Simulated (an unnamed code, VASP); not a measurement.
# BAs in two plane-wave programs, part 2 of 2

Wanted: the spread between two codes on one cell, functional and k mesh.

VASP 6.6.1 and the unnamed code.

So far: Set-up; the unnamed code: zone-centre phonons, LDA.

**3. VASP: zone-centre phonons, LDA**

Level of this step: LDA; plane waves and PAW (As, B) (VASP).

The same cell, functional (in two slightly different forms) and mesh now go to VASP, with its own data sets and cutoff.

Lines of VASP's logs that name or quote its potential files are left out.

The input, INCAR:

```
SYSTEM = BAs
PREC = Accurate
ENCUT = 450
EDIFF = 1E-08
NELM = 100
ISMEAR = 0
SIGMA = 0.03
LREAL = .FALSE.
ALGO = Normal
GGA = CA
NBANDS = 10
LORBIT = 11
LWAVE = .FALSE.
LCHARG = .FALSE.
KPAR = 2
IBRION = 8
LEPSILON = .TRUE.
ISIF = 2
```

The input, POSCAR:

```
BAs
1.0
    0.0000000000      2.3712535236      2.3712535236
    2.3712535236      0.0000000000      2.3712535236
    2.3712535236      2.3712535236      0.0000000000
As B
1 1
Direct
    0.7500000000      0.7500000000      0.7500000000
    0.0000000000      0.0000000000      0.0000000000
```

The input, KPOINTS:

```
Automatic mesh
0
Gamma
8 8 8
0 0 0
```

The projector-augmented-wave data sets are As and B (LDA family, release 64).

Run with:

```console
$ mpirun -np 2 vasp_std
```

Numbers of over 12 decimals in the logs are rounded to 6 here.

The program printed:

```text
[banner, memory and clock lines left out]
running    2 mpi-ranks, on    1 nodes
 distrk:  each k-point on    1 cores,    2 groups
 distr:  one band on    1 cores,    1 groups

 POSCAR found type information on POSCAR AsB
 POSCAR found :  2 types and       2 ions
 LDA part: xc-table for (Slater(with rela. corr.)+CA(PZ))
 , standard interpolation
 POSCAR, INCAR and KPOINTS ok, starting setup
 FFT: planning ... GRIDC
 FFT: planning ... GRID_SOFT
 FFT: planning ... GRID
 WAVECAR not read
 entering main loop
       N       E                     dE             d eps       ncg     rms          rms(c)
DAV:   1     0.873901889814E+01    0.87390E+01   -0.34583E+03   580   0.629E+02
DAV:   2    -0.131075333592E+02   -0.21847E+02   -0.21148E+02   794   0.100E+02
DAV:   3    -0.136926174351E+02   -0.58508E+00   -0.58419E+00   678   0.165E+01
DAV:   4    -0.136941514465E+02   -0.15340E-02   -0.15339E-02   724   0.988E-01
DAV:   5    -0.136941537178E+02   -0.22713E-05   -0.22713E-05   682   0.345E-02    0.518E+00
DAV:   6    -0.130227529867E+02    0.67140E+00   -0.18231E+00   620   0.590E+00    0.245E+00
DAV:   7    -0.129372288560E+02    0.85524E-01   -0.21152E-01   694   0.246E+00    0.899E-01
DAV:   8    -0.129237080886E+02    0.13521E-01   -0.25095E-02   628   0.879E-01    0.103E-01
DAV:   9    -0.129237323554E+02   -0.24267E-04   -0.72165E-04   664   0.180E-01    0.588E-02
DAV:  10    -0.129237389102E+02   -0.65547E-05   -0.85245E-05   634   0.550E-02    0.141E-02
DAV:  11    -0.129237403139E+02   -0.14038E-05   -0.16120E-06   714   0.929E-03    0.130E-02
DAV:  12    -0.129237401433E+02    0.17060E-06   -0.80331E-07   648   0.398E-03    0.291E-03
DAV:  13    -0.129237401473E+02   -0.39801E-08   -0.29786E-08   658   0.125E-03
   1 F= -.12923740E+02 E0= -.12923740E+02  d E =-.224941E-29
 Linear response reoptimize wavefunctions to high precision
DAV:   1    -0.129237401477E+02   -0.35192E-09   -0.56330E-09   642   0.348E-04
DAV:   2    -0.129237401477E+02   -0.62528E-11   -0.12749E-10   370   0.941E-05
 Linear response G [H, r] |phi>, progress :
  Direction:   1
       N       E                     dE             d eps       ncg     rms
RMM:   1    -0.496038620611E+02   -0.49604E+02   -0.76532E+01  1447   0.458E+01
RMM:   2    -0.372006842913E+02    0.12403E+02   -0.27519E+00   963   0.109E+01
RMM:   3    -0.372171126690E+02   -0.16428E-01    0.65465E-03  1002   0.872E-01
RMM:   4    -0.372197197027E+02   -0.26070E-02    0.25970E-03  1028   0.946E-02
RMM:   5    -0.372199759565E+02   -0.25625E-03    0.27345E-04  1025   0.113E-02
RMM:   6    -0.372200014570E+02   -0.25500E-04    0.23692E-05  1025   0.226E-03
RMM:   7    -0.372200039937E+02   -0.25367E-05    0.30510E-06   933   0.105E-03
RMM:   8    -0.372200043984E+02   -0.40472E-06   -0.61703E-06   875   0.906E-04
RMM:   9    -0.372200044373E+02   -0.38921E-07   -0.52388E-06   814   0.892E-04
RMM:  10    -0.372200044217E+02    0.15611E-07    0.12279E-06   753   0.891E-04
RMM:  11    -0.372200044005E+02    0.21199E-07    0.46285E-05   694   0.893E-04
 Linear response G [H, r] |phi>, progress :
  Direction:   2
       N       E                     dE             d eps       ncg     rms
RMM:   1    -0.480031118130E+02   -0.48003E+02   -0.95815E+01  1441   0.435E+01
RMM:   2    -0.383002097633E+02    0.97029E+01   -0.17283E+00   954   0.938E+00
RMM:   3    -0.383289765666E+02   -0.28767E-01    0.16128E-02  1005   0.703E-01
RMM:   4    -0.383317047878E+02   -0.27282E-02    0.26315E-03  1024   0.765E-02
RMM:   5    -0.383319584581E+02   -0.25367E-03    0.27290E-04  1031   0.949E-03
RMM:   6    -0.383319837677E+02   -0.25310E-04    0.22795E-05  1029   0.212E-03
RMM:   7    -0.383319863032E+02   -0.25355E-05   -0.21617E-06   930   0.112E-03
RMM:   8    -0.383319866098E+02   -0.30662E-06   -0.42075E-06   871   0.101E-03
RMM:   9    -0.383319867101E+02   -0.10028E-06    0.25665E-06   824   0.994E-04
RMM:  10    -0.383319867142E+02   -0.40889E-08   -0.18911E-05   770   0.992E-04
RMM:  11    -0.383319867234E+02   -0.92447E-08   -0.47710E-05   689   0.992E-04
 Linear response G [H, r] |phi>, progress :
  Direction:   3
       N       E                     dE             d eps       ncg     rms
RMM:   1    -0.252404287087E+02   -0.25240E+02    0.11948E+02  1367   0.426E+01
RMM:   2    -0.224005119390E+02    0.28399E+01   -0.25213E+00   947   0.963E+00
RMM:   3    -0.223856543628E+02    0.14858E-01   -0.34826E-02   993   0.888E-01
RMM:   4    -0.223851635845E+02    0.49078E-03   -0.34868E-04  1026   0.967E-02
RMM:   5    -0.223851574472E+02    0.61373E-05   -0.16017E-05  1021   0.125E-02
RMM:   6    -0.223851571239E+02    0.32331E-06   -0.66583E-06   991   0.228E-03
RMM:   7    -0.223851570898E+02    0.34118E-07   -0.66782E-06   905   0.101E-03
RMM:   8    -0.223851570878E+02    0.19623E-08   -0.81403E-06   817   0.850E-04
RMM:   9    -0.223851570036E+02    0.84168E-07   -0.84175E-06   755   0.838E-04
RMM:  10    -0.223851570500E+02   -0.46395E-07   -0.77457E-05   684   0.835E-04
RMM:  11    -0.223851570808E+02   -0.30791E-07   -0.49885E-05   632   0.837E-04
 Linear response to external field (no local field effect), progress :
  Direction:   1
       N       E                     dE             d eps       ncg     rms          rms(c)
RMM:   1    -0.852617719083E+00   -0.85262E+00   -0.39842E+00  1306   0.333E+00
[...]
Linear response to external field, progress :
  Direction:   1
       N       E                     dE             d eps       ncg     rms          rms(c)
RMM:   1    -0.683098304746E+00   -0.68310E+00   -0.31559E+00  4242   0.298E+00
RMM:   2    -0.698807210470E+00   -0.15709E-01   -0.74022E-03  3108   0.401E-01    0.126E+00
RMM:   3    -0.683451134079E+00    0.15356E-01   -0.62951E-03  3191   0.456E-01    0.723E-01
RMM:   4    -0.705085763369E+00   -0.21635E-01   -0.82412E-03  3137   0.539E-01    0.729E-02
RMM:   5    -0.708348909698E+00   -0.32631E-02   -0.13569E-04  3238   0.729E-02    0.866E-03
RMM:   6    -0.708464458086E+00   -0.11555E-03   -0.13294E-06  3300   0.666E-03    0.457E-03
RMM:   7    -0.708526152864E+00   -0.61695E-04   -0.42010E-07  3304   0.294E-03    0.287E-04
RMM:   8    -0.708535142980E+00   -0.89901E-05   -0.24169E-07  3282   0.262E-04    0.108E-04
RMM:   9    -0.708531472544E+00    0.36704E-05   -0.24081E-07  2996   0.139E-04    0.234E-05
RMM:  10    -0.708531894146E+00   -0.42160E-06   -0.21695E-07  1881   0.652E-05    0.396E-06
 change of polarisation eV/A/(eV/A) component  1 :     1.334     0.420     0.229
 dielectric tensor                  component  1 :    10.050     2.851     1.554
 Linear response to external field, progress :
  Direction:   2
       N       E                     dE             d eps       ncg     rms          rms(c)
RMM:   1    -0.682736372159E+00   -0.68274E+00   -0.31522E+00  4242   0.298E+00
RMM:   2    -0.698803182143E+00   -0.16067E-01   -0.75927E-03  3110   0.403E-01    0.126E+00
RMM:   3    -0.683448608049E+00    0.15355E-01   -0.63077E-03  3190   0.456E-01    0.723E-01
RMM:   4    -0.705081889662E+00   -0.21633E-01   -0.82428E-03  3135   0.539E-01    0.729E-02
RMM:   5    -0.708348507422E+00   -0.32666E-02   -0.13379E-04  3241   0.729E-02    0.868E-03
RMM:   6    -0.708463753991E+00   -0.11525E-03   -0.66157E-07  3301   0.666E-03    0.456E-03
RMM:   7    -0.708524966038E+00   -0.61212E-04    0.30676E-08  3298   0.294E-03    0.287E-04
RMM:   8    -0.708534661353E+00   -0.96953E-05    0.11093E-07  3260   0.263E-04    0.108E-04
RMM:   9    -0.708531244885E+00    0.34165E-05    0.11907E-07  2999   0.141E-04    0.236E-05
RMM:  10    -0.708531882282E+00   -0.63740E-06    0.15779E-07  1876   0.674E-05    0.473E-06
 change of polarisation eV/A/(eV/A) component  2 :     0.407     1.334     0.200
 dielectric tensor                  component  2 :     2.764    10.050     1.359
 Linear response to external field, progress :
  Direction:   3
       N       E                     dE             d eps       ncg     rms          rms(c)
RMM:   1    -0.683095229484E+00   -0.68310E+00   -0.31558E+00  4244   0.298E+00
RMM:   2    -0.698808321332E+00   -0.15713E-01   -0.73462E-03  3108   0.401E-01    0.126E+00
RMM:   3    -0.683451659364E+00    0.15357E-01   -0.62864E-03  3191   0.456E-01    0.723E-01
RMM:   4    -0.705085913929E+00   -0.21634E-01   -0.82363E-03  3137   0.539E-01    0.729E-02
RMM:   5    -0.708346816710E+00   -0.32609E-02   -0.13588E-04  3239   0.729E-02    0.866E-03
RMM:   6    -0.708465347211E+00   -0.11853E-03   -0.13185E-06  3301   0.666E-03    0.457E-03
RMM:   7    -0.708528168509E+00   -0.62821E-04   -0.41602E-07  3302   0.294E-03    0.287E-04
RMM:   8    -0.708536070259E+00   -0.79018E-05   -0.24065E-07  3262   0.262E-04    0.108E-04
RMM:   9    -0.708533518200E+00    0.25521E-05   -0.23519E-07  2988   0.139E-04    0.236E-05
RMM:  10    -0.708531149058E+00    0.23691E-05   -0.19895E-07  1871   0.651E-05    0.432E-06
 change of polarisation eV/A/(eV/A) component  3 :     0.315     0.334     1.334
 dielectric tensor                  component  3 :     2.137     2.268    10.050
 Linear response DOF=           2
 Linear response progress:
  Degree of freedom:   1/  2
       N       E                     dE             d eps       ncg     rms          rms(c)
RMM:   1    -0.402174355058E-01   -0.40217E-01    0.28078E-02  4482   0.114E+00
RMM:   2    -0.378762218578E-01    0.23412E-02   -0.18087E-03  3032   0.213E-01    0.974E-02
RMM:   3    -0.376925391656E-01    0.18368E-03   -0.21437E-04  3216   0.266E-02    0.570E-02
RMM:   4    -0.377205402208E-01   -0.28001E-04   -0.21391E-04  3167   0.299E-02    0.316E-03
RMM:   5    -0.376988490707E-01    0.21691E-04   -0.28449E-05  3319   0.255E-03    0.839E-04
RMM:   6    -0.376940969794E-01    0.47521E-05   -0.14530E-05  3296   0.492E-04    0.135E-04
RMM:   7    -0.376935176280E-01    0.57935E-06   -0.14406E-05  3390   0.125E-04    0.454E-05
RMM:   8    -0.376935299016E-01   -0.12274E-07   -0.15350E-05  3266   0.718E-05    0.147E-05
RMM:   9    -0.376931799735E-01    0.34993E-06   -0.11682E-05  3467   0.602E-05    0.706E-07
RMM:  10    -0.376931101372E-01    0.69836E-07   -0.10761E-05  2592   0.559E-05    0.244E-07
RMM:  11    -0.376930936600E-01    0.16477E-07   -0.10690E-05  2140   0.559E-05    0.110E-07
RMM:  12    -0.376931267209E-01   -0.33061E-07   -0.10706E-05  1857   0.558E-05    0.365E-08
 first order change of Fermi-energy  -0.92916E-03
 force on displaced ion       1 direction 1 : -17.050  -0.000  -0.000
 Born effective charge ion    1 direction 1 :   0.507   0.000   0.000
 Linear response progress:
  Degree of freedom:   2/  2
       N       E                     dE             d eps       ncg     rms          rms(c)
RMM:   1    -0.439600150533E-01   -0.43960E-01   -0.55810E-04  4422   0.108E+00
RMM:   2    -0.408767362385E-01    0.30833E-02   -0.77639E-04  2984   0.213E-01    0.102E-01
RMM:   3    -0.409336403900E-01   -0.56904E-04   -0.47196E-06  3124   0.689E-02    0.533E-02
RMM:   4    -0.412241377393E-01   -0.29050E-03   -0.44355E-05  3062   0.636E-02    0.749E-03
RMM:   5    -0.412104433016E-01    0.13694E-04    0.91726E-06  3231   0.691E-03    0.726E-04
RMM:   6    -0.412089966816E-01    0.14466E-05    0.11003E-06  3245   0.566E-04    0.273E-04
RMM:   7    -0.412083815072E-01    0.61517E-06    0.58478E-07  3286   0.262E-04    0.487E-05
RMM:   8    -0.412084980956E-01   -0.11659E-06    0.27514E-07  3345   0.623E-05    0.133E-05
RMM:   9    -0.412084419475E-01    0.56148E-07    0.44258E-07  3464   0.433E-05    0.173E-06
RMM:  10    -0.412084081945E-01    0.33753E-07    0.71980E-07  3134   0.345E-05    0.407E-07
RMM:  11    -0.412083653883E-01    0.42806E-07    0.96730E-07  2364   0.336E-05    0.592E-08
 first order change of Fermi-energy   0.10958E-02
 force on displaced ion       2 direction 1 : -17.051   0.000   0.000
 Born effective charge ion    2 direction 1 :  -0.604   0.000   0.000
 Born effective charges drift removed
 Linear response finished
```

OUTCAR, selected parts (step 3):

```text
ion  position               nearest neighbor table
   1  0.750  0.750  0.750-   2 2.05   2 2.05   2 2.05   2 2.05
   2  0.000  0.000  0.000-   1 2.05   1 2.05   1 2.05   1 2.05

  LATTYP: Found a face centered cubic cell.
 ALAT       =     4.7425070472

 Subroutine GETGRP returns: Found 24 space group operations
 (whereof 24 operations were pure point group operations)

The static configuration has the point symmetry T_d .

 Found     29 irreducible k-points:

   k-points           NKPTS =     29   k-points in BZ     NKDIM =     29   number of bands    NBANDS=     10

   dimension x,y,z NGX =    24 NGY =   24 NGZ =   24
   dimension x,y,z NGXF=    48 NGYF=   48 NGZF=   48

   ENCUT  =  450.0 eV  33.07 Ry    5.75 a.u.   5.80  5.80  5.80*2*pi/ulx,y,z

   NELECT =       8.0000    total number of electrons

 k-points in reciprocal lattice and weights: Automatic mesh
   0.00000000  0.00000000  0.00000000       0.002
   0.12500000  0.00000000  0.00000000       0.016
   0.25000000  0.00000000  0.00000000       0.016
   0.37500000  0.00000000  0.00000000       0.016
   0.50000000  0.00000000  0.00000000       0.008
   0.12500000  0.12500000  0.00000000       0.012
   0.25000000  0.12500000  0.00000000       0.047
   0.37500000  0.12500000  0.00000000       0.047
   0.50000000  0.12500000  0.00000000       0.047
[...]
-0.37500000  0.50000000  0.12500000       0.023
  -0.25000000  0.50000000  0.25000000       0.012

 average (electrostatic) potential at core
       1 -51.7672       2 -31.6714

  Total       -0.0010054     -0.0010054     -0.0010054      0.0000000      0.0000000     -0.0000000
  in kB       -0.0604067     -0.0604067     -0.0604067      0.0000000      0.0000000     -0.0000000
  external PRESSURE =      -0.0604067 kB  Pullay stress =       0.0000000 kB

  energy-cutoff  :      450.00
  volume of cell :       26.67
      direct lattice vectors                 reciprocal lattice vectors
     0.000000000  2.371253524  2.371253524    -0.210858938  0.210858938  0.210858938
     2.371253524  0.000000000  2.371253524     0.210858938 -0.210858938  0.210858938
     2.371253524  2.371253524  0.000000000     0.210858938  0.210858938 -0.210858938

 POSITION                                       TOTAL-FORCE (eV/Angst)
 -----------------------------------------------------------------------------------
      3.55688      3.55688      3.55688         0.000000     -0.000000      0.000000
      0.00000      0.00000      0.00000        -0.000000      0.000000     -0.000000
 -----------------------------------------------------------------------------------
    total drift:                               -0.000000     -0.000000     -0.000000

 MACROSCOPIC STATIC DIELECTRIC TENSOR (including local field effects in DFT)
 ------------------------------------------------------
          10.050287     0.000000     0.000000
           0.000000    10.050287     0.000000
          -0.000000     0.000000    10.050287
 ------------------------------------------------------

 PIEZOELECTRIC TENSOR (including local field effects)  for field in x, y, z        (C/m^2)
          XX          YY          ZZ          XY          YZ          ZX
  --------------------------------------------------------------------------------
  x    -0.00000     0.00000     0.00000     0.00000    -0.10460     0.00000
  y    -0.00000    -0.00000    -0.00000     0.00000     0.00000    -0.10460
  z    -0.00000    -0.00000    -0.00000    -0.10460     0.00000     0.00000

 BORN EFFECTIVE CHARGES (including local field effects) (in |e|, cummulative output)
 ---------------------------------------------------------------------------------
 ion    1
    1     0.55268     0.00000     0.00000
    2    -0.00000     0.55268    -0.00000
    3     0.00000     0.00000     0.55268
 ion    2
    1    -0.55268     0.00000     0.00000
    2     0.00000    -0.55268     0.00000
    3     0.00000     0.00000    -0.55268

 Eigenvectors and eigenvalues of the dynamical matrix
 ----------------------------------------------------

   1 f  =   21.002181 THz   131.960598 2PiTHz  700.557363 cm-1    86.858004 meV
             X         Y         Z           dx          dy          dz
      3.556880  3.556880  3.556880    -0.293021    0.200571   -0.000000
      0.000000  0.000000  0.000000     0.771422   -0.528032    0.000000

   2 f  =   21.002181 THz   131.960598 2PiTHz  700.557363 cm-1    86.858004 meV
             X         Y         Z           dx          dy          dz
      3.556880  3.556880  3.556880     0.000000    0.000000   -0.355092
      0.000000  0.000000  0.000000     0.000000    0.000000    0.934831

   3 f  =   21.002181 THz   131.960598 2PiTHz  700.557363 cm-1    86.858004 meV
             X         Y         Z           dx          dy          dz
      3.556880  3.556880  3.556880    -0.200571   -0.293021   -0.000000
      0.000000  0.000000  0.000000     0.528032    0.771422   -0.000000

   4 f/i=    0.000339 THz     0.002130 2PiTHz    0.011309 cm-1     0.001402 meV
             X         Y         Z           dx          dy          dz
      3.556880  3.556880  3.556880     0.921610   -0.156601   -0.004543
      0.000000  0.000000  0.000000     0.350070   -0.059484   -0.001726

   5 f/i=    0.000339 THz     0.002130 2PiTHz    0.011309 cm-1     0.001402 meV
             X         Y         Z           dx          dy          dz
      3.556880  3.556880  3.556880    -0.156571   -0.921607    0.006047
      0.000000  0.000000  0.000000    -0.059473   -0.350068    0.002297

   6 f/i=    0.000339 THz     0.002130 2PiTHz    0.011309 cm-1     0.001402 meV
             X         Y         Z           dx          dy          dz
      3.556880  3.556880  3.556880     0.005492    0.005201    0.934801
      0.000000  0.000000  0.000000     0.002086    0.001976    0.355080

 MACROSCOPIC STATIC DIELECTRIC TENSOR IONIC CONTRIBUTION
 ------------------------------------------------------
           0.121566    -0.000000     0.000000
          -0.000000     0.121566    -0.000000
           0.000000    -0.000000     0.121566
 ------------------------------------------------------

 ELASTIC MODULI CONTR FROM IONIC RELAXATION (kBar)
 Direction    XX          YY          ZZ          XY          YZ          ZX
 --------------------------------------------------------------------------------
 XX          -0.0000     -0.0000     -0.0000     -0.0000      0.0000     -0.0000
 YY          -0.0000     -0.0000     -0.0000     -0.0000     -0.0000      0.0000
 ZZ          -0.0000     -0.0000     -0.0000      0.0000     -0.0000     -0.0000
 XY          -0.0000     -0.0000      0.0000   -195.6263      0.0000      0.0000
 YZ           0.0000     -0.0000     -0.0000      0.0000   -195.6263      0.0000
 ZX          -0.0000      0.0000     -0.0000      0.0000      0.0000   -195.6263
 --------------------------------------------------------------------------------

 PIEZOELECTRIC TENSOR IONIC CONTR  for field in x, y, z        (C/m^2)
          XX          YY          ZZ          XY          YZ          ZX
  --------------------------------------------------------------------------------
  x     0.00000     0.00000     0.00000     0.00000     0.14511     0.00000
  y     0.00000    -0.00000     0.00000    -0.00000    -0.00000     0.14511
  z     0.00000     0.00000     0.00000     0.14511     0.00000     0.00000
```

Energies printed during the response cycles are not total energies of the cell.

**4. Differences**

Known differences besides the PAW data sets themselves: the two LDA forms differ slightly; the data sets hold 18 valence electrons in the unnamed code (default PAW (the set named soft_2) files) and 8 in VASP; the cutoff is 420 eV in the unnamed code and 450 eV in VASP; the unnamed code makes its cores anew for this functional, VASP keeps those of its LDA data sets. Total energies have different zeros and are not compared.

Both answers:

```tsv
quantity	unnamed code	VASP	difference
ε∞ xx	9.69	10.05	-3.63 %
ε∞ yy	9.69	10.05	-3.63 %
ε∞ zz	9.69	10.05	-3.63 %
Born charge of As1 (mean of the diagonal) (e)	0.52	0.55	-0.03
Born charge of B2 (mean of the diagonal) (e)	-0.52	-0.55	+0.03
mode 4 to 6 (cm⁻¹)	695.6	700.6	-0.70 %
```

**5. Summary of results**

| Quantity | Value |
| --- | --- |
| difference in mode 4 to 6 (zone-centre phonons, LDA) | -0.70 % |
| difference in ε∞ xx (zone-centre phonons, LDA) | -3.6 % |

The difference in mode 4 to 6 is -0.70 % (zone-centre phonons, LDA), within the 3 % picked in this series as the mark of a large difference. Among the rows given in per cent, the largest difference of the zone-centre phonons, LDA pair is in ε∞ xx, -3.6 %; the dielectric tensor converges slowly with the mesh, which the unnamed code refines and VASP takes as typed. Differences of this kind measure data sets and numerical settings, not the functional's error against experiment.

[Lines on the potential files, build, host, timing and source positions are cut from VASP's logs without a mark.]

[Logs are printed without paths, hosts, clocks, repeated set-up lines and the standing remarks that a program may print on its own settings, such as how far it seeks lower states.]

[Hosts, paths, dates, database ids (printed as entryN), source tags and the programs' standing remarks are cut or masked in the printed files.]
